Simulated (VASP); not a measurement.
# CuRhO2: X-ray absorption with a core hole

Aim: an X-ray absorption edge of CuRhO2 by the supercell core-hole method. The cell has space group R-3m. The start is a cell from a database of measured crystal structures.

Calculated with VASP 6.6.1; LDA, spin-polarised from a ferromagnetic start; plane waves and PAW (Cu, Rh_pv, Cu, O), in the first sound run; inputs show where later runs differ.

The database entry behind the starting cell differs from later determinations by our own check (c about 0.4 % long), so it need not match the best structure at ambient conditions.

**1. Starting point**

The structure is trigonal, space group R-3m (No. 166). Conventional cell: a = 3.075 Å, b = 3.075 Å, c = 17.165 Å, α = 90.00°, β = 90.00°, γ = 120.00°. Cu has 2 O at 1.91 Å nearest. Rh has 6 O at 2.02 Å nearest. Nearest to O lie 1 Cu at 1.91 Å and 3 Rh at 2.02 Å. Farther neighbours and most contacts between anions are not listed.

As a file:

```cif
data_structure
_symmetry_space_group_name_H-M 'R-3m:H'
_symmetry_Int_Tables_number 166
_cell_length_a 3.0750
_cell_length_b 3.0750
_cell_length_c 17.1650
_cell_angle_alpha 90.000
_cell_angle_beta 90.000
_cell_angle_gamma 120.000
_cell_volume 140.56
loop_
_atom_site_label
_atom_site_type_symbol
_atom_site_symmetry_multiplicity
_atom_site_Wyckoff_symbol
_atom_site_fract_x
_atom_site_fract_y
_atom_site_fract_z
_atom_site_occupancy
Cu1 Cu 3 a 0.00000 0.00000 0.00000 1
Rh1 Rh 3 b 0.66667 0.33333 0.83333 1
O1 O 6 c 0.00000 0.00000 0.88900 1
```

**2. Supercell without a hole**

The cell without a hole gives, with ICORELEVEL = 1, the Kohn-Sham core levels of the initial state. It is a supercell, which puts a hole 6.2 Å from its nearest image.

File INCAR:

```
SYSTEM = CuRhO2
PREC = Accurate
ENCUT = 400
EDIFF = 1E-05
NELM = 100
ISMEAR = 0
SIGMA = 0.05
LREAL = .FALSE.
ALGO = Normal
GGA = CA
NBANDS = 105
ISPIN = 2
MAGMOM = 1 0 0 0 0 1 1 1 0 0 0 0 0 0 0 0
LASPH = .TRUE.
LMAXMIX = 4
LWAVE = .FALSE.
LCHARG = .FALSE.
KPAR = 4
NCORE = 2
ICORELEVEL = 1
```

File POSCAR:

```
CuRhO2
1.0
   -6.1500000000      0.0000000000      0.0000000000
    3.0750000000     -5.3260562334      0.0000000000
   -3.0750000000     -1.7753520778      5.7216666667
Cu Rh Cu O
1 4 3 8
Direct
    0.5000000000      0.5000000000      0.0000000000
    0.5000000000      0.0000000000      0.5000000000
    0.5000000000      0.5000000000      0.5000000000
    0.0000000000      0.0000000000      0.5000000000
    0.0000000000      0.5000000000      0.5000000000
    0.5000000000      0.0000000000      0.0000000000
    0.0000000000      0.5000000000      0.0000000000
    0.0000000000      0.0000000000      0.0000000000
    0.7220000000      0.6110000000      0.6670000000
    0.7220000000      0.1110000000      0.6670000000
    0.2220000000      0.6110000000      0.6670000000
    0.2220000000      0.1110000000      0.6670000000
    0.2780000000      0.3890000000      0.3330000000
    0.2780000000      0.8890000000      0.3330000000
    0.7780000000      0.3890000000      0.3330000000
    0.7780000000      0.8890000000      0.3330000000
```

File KPOINTS:

```
Automatic mesh
0
Gamma
4 3 3
0 0 0
```

PAW data sets: Cu, Rh_pv, Cu and O (PBE family, release 64).

Started as:

```console
$ mpirun -np 8 vasp_std
```

Output:

```text
[banner, memory and clock lines left out]
running    8 mpi-ranks, on    1 nodes
 distrk:  each k-point on    2 cores,    4 groups
 distr:  one band on    2 cores,    1 groups

 POSCAR found type information on POSCAR CuRhCuO
 POSCAR found :  4 types and      16 ions
|                                                                             |
|               ----> ADVICE to this user running VASP <----                  |
|                                                                             |
|     You enforced a specific xc type in the INCAR file but a different       |
|     [... a line on the potential file left out ...]
|     I HOPE YOU KNOW WHAT YOU ARE DOING!                                     |
|                                                                             |

 LDA part: xc-table for (Slater(with rela. corr.)+CA(PZ))
 , standard interpolation
|                                                                             |
|           W    W    AA    RRRRR   N    N  II  N    N   GGGG   !!!           |
|           W    W   A  A   R    R  NN   N  II  NN   N  G    G  !!!           |
|           W    W  A    A  R    R  N N  N  II  N N  N  G       !!!           |
|           W WW W  AAAAAA  RRRRR   N  N N  II  N  N N  G  GGG   !            |
|           WW  WW  A    A  R   R   N   NN  II  N   NN  G    G                |
|           W    W  A    A  R    R  N    N  II  N    N   GGGG   !!!           |
|                                                                             |
|     Your reciprocal lattice and k-lattice belong to different lattice       |
|     classes:                                                                |
|                                                                             |
|        The reciprocal lattice is rhombohedral (trigonal),                   |
|        whereas your k-lattice is triclinic.                                 |
|                                                                             |
|     Results are often still useful ...                                      |
|                                                                             |

 POSCAR, INCAR and KPOINTS ok, starting setup
 FFT: planning ... GRIDC
 FFT: planning ... GRID_SOFT
 FFT: planning ... GRID
 WAVECAR not read
 entering main loop
       N       E                     dE             d eps       ncg     rms          rms(c)
DAV:   1     0.201042616811E+04    0.20104E+04   -0.61924E+04  8500   0.161E+03
DAV:   2     0.207170124813E+03   -0.18033E+04   -0.16488E+04  8428   0.511E+02
DAV:   3    -0.981162829005E+02   -0.30529E+03   -0.27430E+03  8277   0.205E+02
DAV:   4    -0.125967962509E+03   -0.27852E+02   -0.26690E+02 11656   0.687E+01
DAV:   5    -0.126653503353E+03   -0.68554E+00   -0.68271E+00 12008   0.123E+01    0.605E+01
DAV:   6    -0.121421081614E+03    0.52324E+01   -0.11560E+02 11288   0.128E+02    0.277E+01
DAV:   7    -0.109743935611E+03    0.11677E+02   -0.48030E+01 10501   0.126E+02    0.198E+01
DAV:   8    -0.110323863626E+03   -0.57993E+00   -0.95834E+00 10760   0.144E+01    0.114E+01
DAV:   9    -0.110114659750E+03    0.20920E+00   -0.84634E-01 10599   0.809E+00    0.332E+00
DAV:  10    -0.110001833804E+03    0.11283E+00   -0.59960E-01 11198   0.117E+01    0.111E+00
DAV:  11    -0.109997868459E+03    0.39653E-02   -0.76876E-02 12166   0.298E+00    0.269E-01
DAV:  12    -0.109997943417E+03   -0.74958E-04   -0.38531E-03 11752   0.425E-01    0.138E-01
DAV:  13    -0.109997765739E+03    0.17768E-03   -0.26962E-04 11528   0.290E-01    0.915E-02
DAV:  14    -0.109997725763E+03    0.39976E-04   -0.10944E-04 10176   0.192E-01    0.389E-02
DAV:  15    -0.109997733720E+03   -0.79566E-05   -0.13041E-04  9360   0.158E-01    0.472E-02
DAV:  16    -0.109997717993E+03    0.15727E-04   -0.42155E-05  7120   0.102E-01    0.828E-03
DAV:  17    -0.109997717989E+03    0.37435E-08   -0.63951E-06  5272   0.258E-02
   1 F= -.10999772E+03 E0= -.10999772E+03  d E =-.158151E-19  mag=     0.0001
```

Elapsed: 46 s, on 8 MPI ranks of AMD EPYC 9R45, shared host; peak memory 2.3 GiB; 6 min of CPU time.

Lines that name or quote the potential files are left out of all logs, and their timing lines are given in words.

Parts of OUTCAR (step 2):

```text
ion  position               nearest neighbor table
   1  0.500  0.500  0.000-   9 1.91  13 1.91
   2  0.500  0.000  0.500-  12 2.02  16 2.02  14 2.02  10 2.02  15 2.02  11 2.02   4 3.08   4 3.08
                             5 3.08   3 3.08   3 3.08   5 3.08
   3  0.500  0.500  0.500-  11 2.02  15 2.02  13 2.02   9 2.02  12 2.02  16 2.02   5 3.08   5 3.08
                             2 3.08   2 3.08   4 3.08   4 3.08
   4  0.000  0.000  0.500-  10 2.02  14 2.02  12 2.02  16 2.02   9 2.02  13 2.02   2 3.08   2 3.08
                             5 3.08   5 3.08   3 3.08   3 3.08
   5  0.000  0.500  0.500-   9 2.02  13 2.02  11 2.02  15 2.02  14 2.02  10 2.02   3 3.08   3 3.08
                             4 3.08   4 3.08   2 3.08   2 3.08
   6  0.500  0.000  0.000-  10 1.91  14 1.91
   7  0.000  0.500  0.000-  11 1.91  15 1.91
   8  0.000  0.000  0.000-  12 1.91  16 1.91
   9  0.722  0.611  0.667-   1 1.91   5 2.02   3 2.02   4 2.02
  10  0.722  0.111  0.667-   6 1.91   4 2.02   2 2.02   5 2.02
  11  0.222  0.611  0.667-   7 1.91   3 2.02   5 2.02   2 2.02
  12  0.222  0.111  0.667-   8 1.91   2 2.02   4 2.02   3 2.02
  13  0.278  0.389  0.333-   1 1.91   5 2.02   3 2.02   4 2.02
  14  0.278  0.889  0.333-   6 1.91   4 2.02   2 2.02   5 2.02
  15  0.778  0.389  0.333-   7 1.91   3 2.02   5 2.02   2 2.02
  16  0.778  0.889  0.333-   8 1.91   2 2.02   4 2.02   3 2.02

  LATTYP: Found a trigonal (rhomboedric) cell.
 ALAT       =     6.7338673469
 COS(alpha) =     0.5829471222

 Subroutine GETGRP returns: Found 12 space group operations
 (whereof  4 operations were pure point group operations)

The static configuration has the point symmetry C_2h.
 The point group associated with its full space group is D_3d.

 Found     19 irreducible k-points:

   k-points           NKPTS =     19   k-points in BZ     NKDIM =     19   number of bands    NBANDS=    105

   dimension x,y,z NGX =    40 NGY =   40 NGZ =   48
   dimension x,y,z NGXF=    80 NGYF=   80 NGZF=   96

   ENCUT  =  400.0 eV  29.40 Ry    5.42 a.u.  10.03 10.03 10.98*2*pi/ulx,y,z

   NELECT =     152.0000    total number of electrons

 k-points in reciprocal lattice and weights: Automatic mesh
   0.00000000  0.00000000  0.00000000       0.028
   0.25000000  0.00000000 -0.00000000       0.056
   0.50000000  0.00000000 -0.00000000       0.028
   0.00000000  0.33333333  0.00000000       0.056
   0.25000000  0.33333333  0.00000000       0.056
   0.50000000  0.33333333  0.00000000       0.056
  -0.25000000  0.33333333  0.00000000       0.056
   0.00000000  0.00000000  0.33333333       0.056
   0.25000000  0.00000000  0.33333333       0.056
[...]
0.50000000 -0.33333333  0.33333333       0.056
  -0.25000000 -0.33333333  0.33333333       0.056

 the core state eigenenergies are
   1-  1s  -8842.3155  2s  -1054.5167  2p   -908.9892  3s   -106.0762  3p    -63.4459

   2-  1s -23025.1522  2s  -3330.3695  2p  -2983.4495  3s   -587.5971  3p   -473.5924
       3d   -291.4505  4s    -72.9310
   3-  1s -23025.1522  2s  -3330.3695  2p  -2983.4495  3s   -587.5971  3p   -473.5924
       3d   -291.4505  4s    -72.9310
   4-  1s -23025.1522  2s  -3330.3695  2p  -2983.4495  3s   -587.5971  3p   -473.5924
       3d   -291.4505  4s    -72.9310
   5-  1s -23025.1522  2s  -3330.3695  2p  -2983.4495  3s   -587.5971  3p   -473.5924
       3d   -291.4505  4s    -72.9310
   6-  1s  -8842.3156  2s  -1054.5168  2p   -908.9893  3s   -106.0763  3p    -63.4459

   7-  1s  -8842.3156  2s  -1054.5168  2p   -908.9893  3s   -106.0763  3p    -63.4459

   8-  1s  -8842.3156  2s  -1054.5168  2p   -908.9893  3s   -106.0763  3p    -63.4459

   9-  1s   -501.7332
  10-  1s   -501.7332
  11-  1s   -501.7332
  12-  1s   -501.7332
  13-  1s   -501.7332
  14-  1s   -501.7332
  15-  1s   -501.7332
  16-  1s   -501.7332

 E-fermi :   6.1098

 spin component 1
 k-point     1 :       0.0000    0.0000    0.0000
  band No.  band energies     occupation
    ...
     72       4.9254      1.00000
     73       5.1753      1.00000
     74       5.5174      1.00000
     75       5.5174      1.00000
     76       5.5174      1.00000
     77       7.5326      0.00000
     78       7.6311      0.00000
     79       7.6311      0.00000
     80       7.6311      0.00000
     81       8.3986      0.00000
    ...

 k-point     2 :       0.2500    0.0000   -0.0000
  band No.  band energies     occupation
    ...
     72       5.1344      1.00000
     73       5.2232      1.00000
     74       5.4053      1.00000
     75       5.5340      1.00000
     76       5.5340      1.00000
     77       6.8180      0.00000
     78       7.3301      0.00000
     79       7.3301      0.00000
     80       7.7989      0.00000
     81       8.3780      0.00000
    ...

 k-point     3 :       0.5000    0.0000   -0.0000
  band No.  band energies     occupation
    ...
     72       5.3468      1.00000
     73       5.4709      1.00000
     74       5.4709      1.00000
     75       5.5566      1.00000
     76       5.5566      1.00000
     77       7.3408      0.00000
     78       7.3408      0.00000
     79       7.4730      0.00000
     80       7.4730      0.00000
     81       7.8394      0.00000
    ...

 k-point     4 :       0.0000    0.3333    0.0000
  band No.  band energies     occupation
    ...
     72       5.0806      1.00000
     73       5.3253      1.00000
     74       5.4390      1.00000
     75       5.5397      1.00000
     76       5.5398      1.00000
     77       6.4972      0.00000
     78       7.4012      0.00000
     79       7.4012      0.00000
     80       7.5120      0.00000
     81       8.2514      0.00000
    ...

 k-point     5 :       0.2500    0.3333    0.0000
  band No.  band energies     occupation
    ...
     72       5.2846      1.00000
     73       5.3542      1.00000
     74       5.3830      1.00000
     75       5.5261      1.00000
     76       5.7488      1.00000
     77       7.0394      0.00000
     78       7.0693      0.00000
     79       7.2070      0.00000
     80       7.8480      0.00000
     81       7.9006      0.00000
    ...

 k-point     6 :       0.5000    0.3333    0.0000
  band No.  band energies     occupation
    ...
     72       5.1699      1.00000
     73       5.2322      1.00000
     74       5.4227      1.00000
     75       5.5043      1.00000
     76       5.7347      1.00000
     77       6.9023      0.00000
     78       7.1524      0.00000
     79       7.1645      0.00000
     80       7.8813      0.00000
     81       7.9602      0.00000
    ...

  Total       -9.8476631     -9.8476631    -22.9580898      0.0000000     -0.0000000      0.0000000
  in kB      -84.1860918    -84.1860918   -196.2650260      0.0000000     -0.0000000      0.0000000
  external PRESSURE =    -121.5457366 kB  Pullay stress =       0.0000000 kB

  energy-cutoff  :      400.00
  volume of cell :      187.41
      direct lattice vectors                 reciprocal lattice vectors
    -6.150000000  0.000000000  0.000000000    -0.162601626 -0.093878093 -0.116516167
     3.075000000 -5.326056233  0.000000000     0.000000000 -0.187756185 -0.058258083
    -3.075000000 -1.775352078  5.721666667     0.000000000  0.000000000  0.174774250

 POSITION                                       TOTAL-FORCE (eV/Angst)
 -----------------------------------------------------------------------------------
     -1.53750     -2.66303      0.00000         0.000000      0.000000      0.000000
     -4.61250     -0.88768      2.86083         0.000000     -0.000000      0.000000
     -3.07500     -3.55070      2.86083         0.000000      0.000000      0.000000
     -1.53750     -0.88768      2.86083         0.000000      0.000000      0.000000
      0.00000     -3.55070      2.86083         0.000000      0.000000      0.000000
     -3.07500      0.00000      0.00000         0.000000      0.000000      0.000000
      1.53750     -2.66303      0.00000         0.000000      0.000000      0.000000
      0.00000      0.00000      0.00000         0.000000      0.000000      0.000000
     -4.61250     -4.43838      3.81635         0.000000     -0.000000      1.199173
     -6.15000     -1.77535      3.81635         0.000004      0.000002      1.198862
     -1.53750     -4.43838      3.81635         0.000000     -0.000005      1.198862
     -3.07500     -1.77535      3.81635        -0.000004      0.000002      1.198862
     -1.53750     -2.66303      1.90532        -0.000000      0.000000     -1.199173
      0.00000     -5.32606      1.90532        -0.000004     -0.000002     -1.198862
     -4.61250     -2.66303      1.90532        -0.000000      0.000005     -1.198862
     -3.07500     -5.32606      1.90532         0.000004     -0.000002     -1.198862
 -----------------------------------------------------------------------------------
    total drift:                                0.000000     -0.000000      0.000000

  FREE ENERGIE OF THE ION-ELECTRON SYSTEM (eV)
  ---------------------------------------------------
  free  energy   TOTEN  =      -109.9977179892 eV

  energy  without entropy=     -109.9977179892  energy(sigma->0) =     -109.99771799

[... 6 further parts left out ...]
```

The magnetic state follows from one typed start and may not be the lowest. These are scalar-relativistic Kohn-Sham levels of the ground state, with no core hole, so they are not binding energies. The PAW data sets were made with PBE, though LDA sets exist; this is a small mismatch.

This step gave:

```
free energy (TOTEN) : -109.9977 eV
Fermi energy        : 6.110 eV
pressure            : -12.15 GPa
```

The two shallowest core shells, for the first atom of each element alone. Core levels, by row:

```csv
atom,shell,level below the valence-band top (eV)
Cu1,3s,111.9
Cu1,3p,69.24
Rh2,3d,297.2
Rh2,4s,78.73
O9,1s,507.5
```

(Part 1 of 3 ends here.)

[Lines on the potential files, build, host, timing and source positions are cut from VASP's logs without a mark.]

[Logs are printed without paths, hosts, clocks, repeated set-up lines and the standing remarks that a program may print on its own settings, such as how far it seeks lower states.]

[Hosts, paths, dates, database ids (printed as entryN), source tags and the programs' standing remarks are cut or masked in the printed files.]
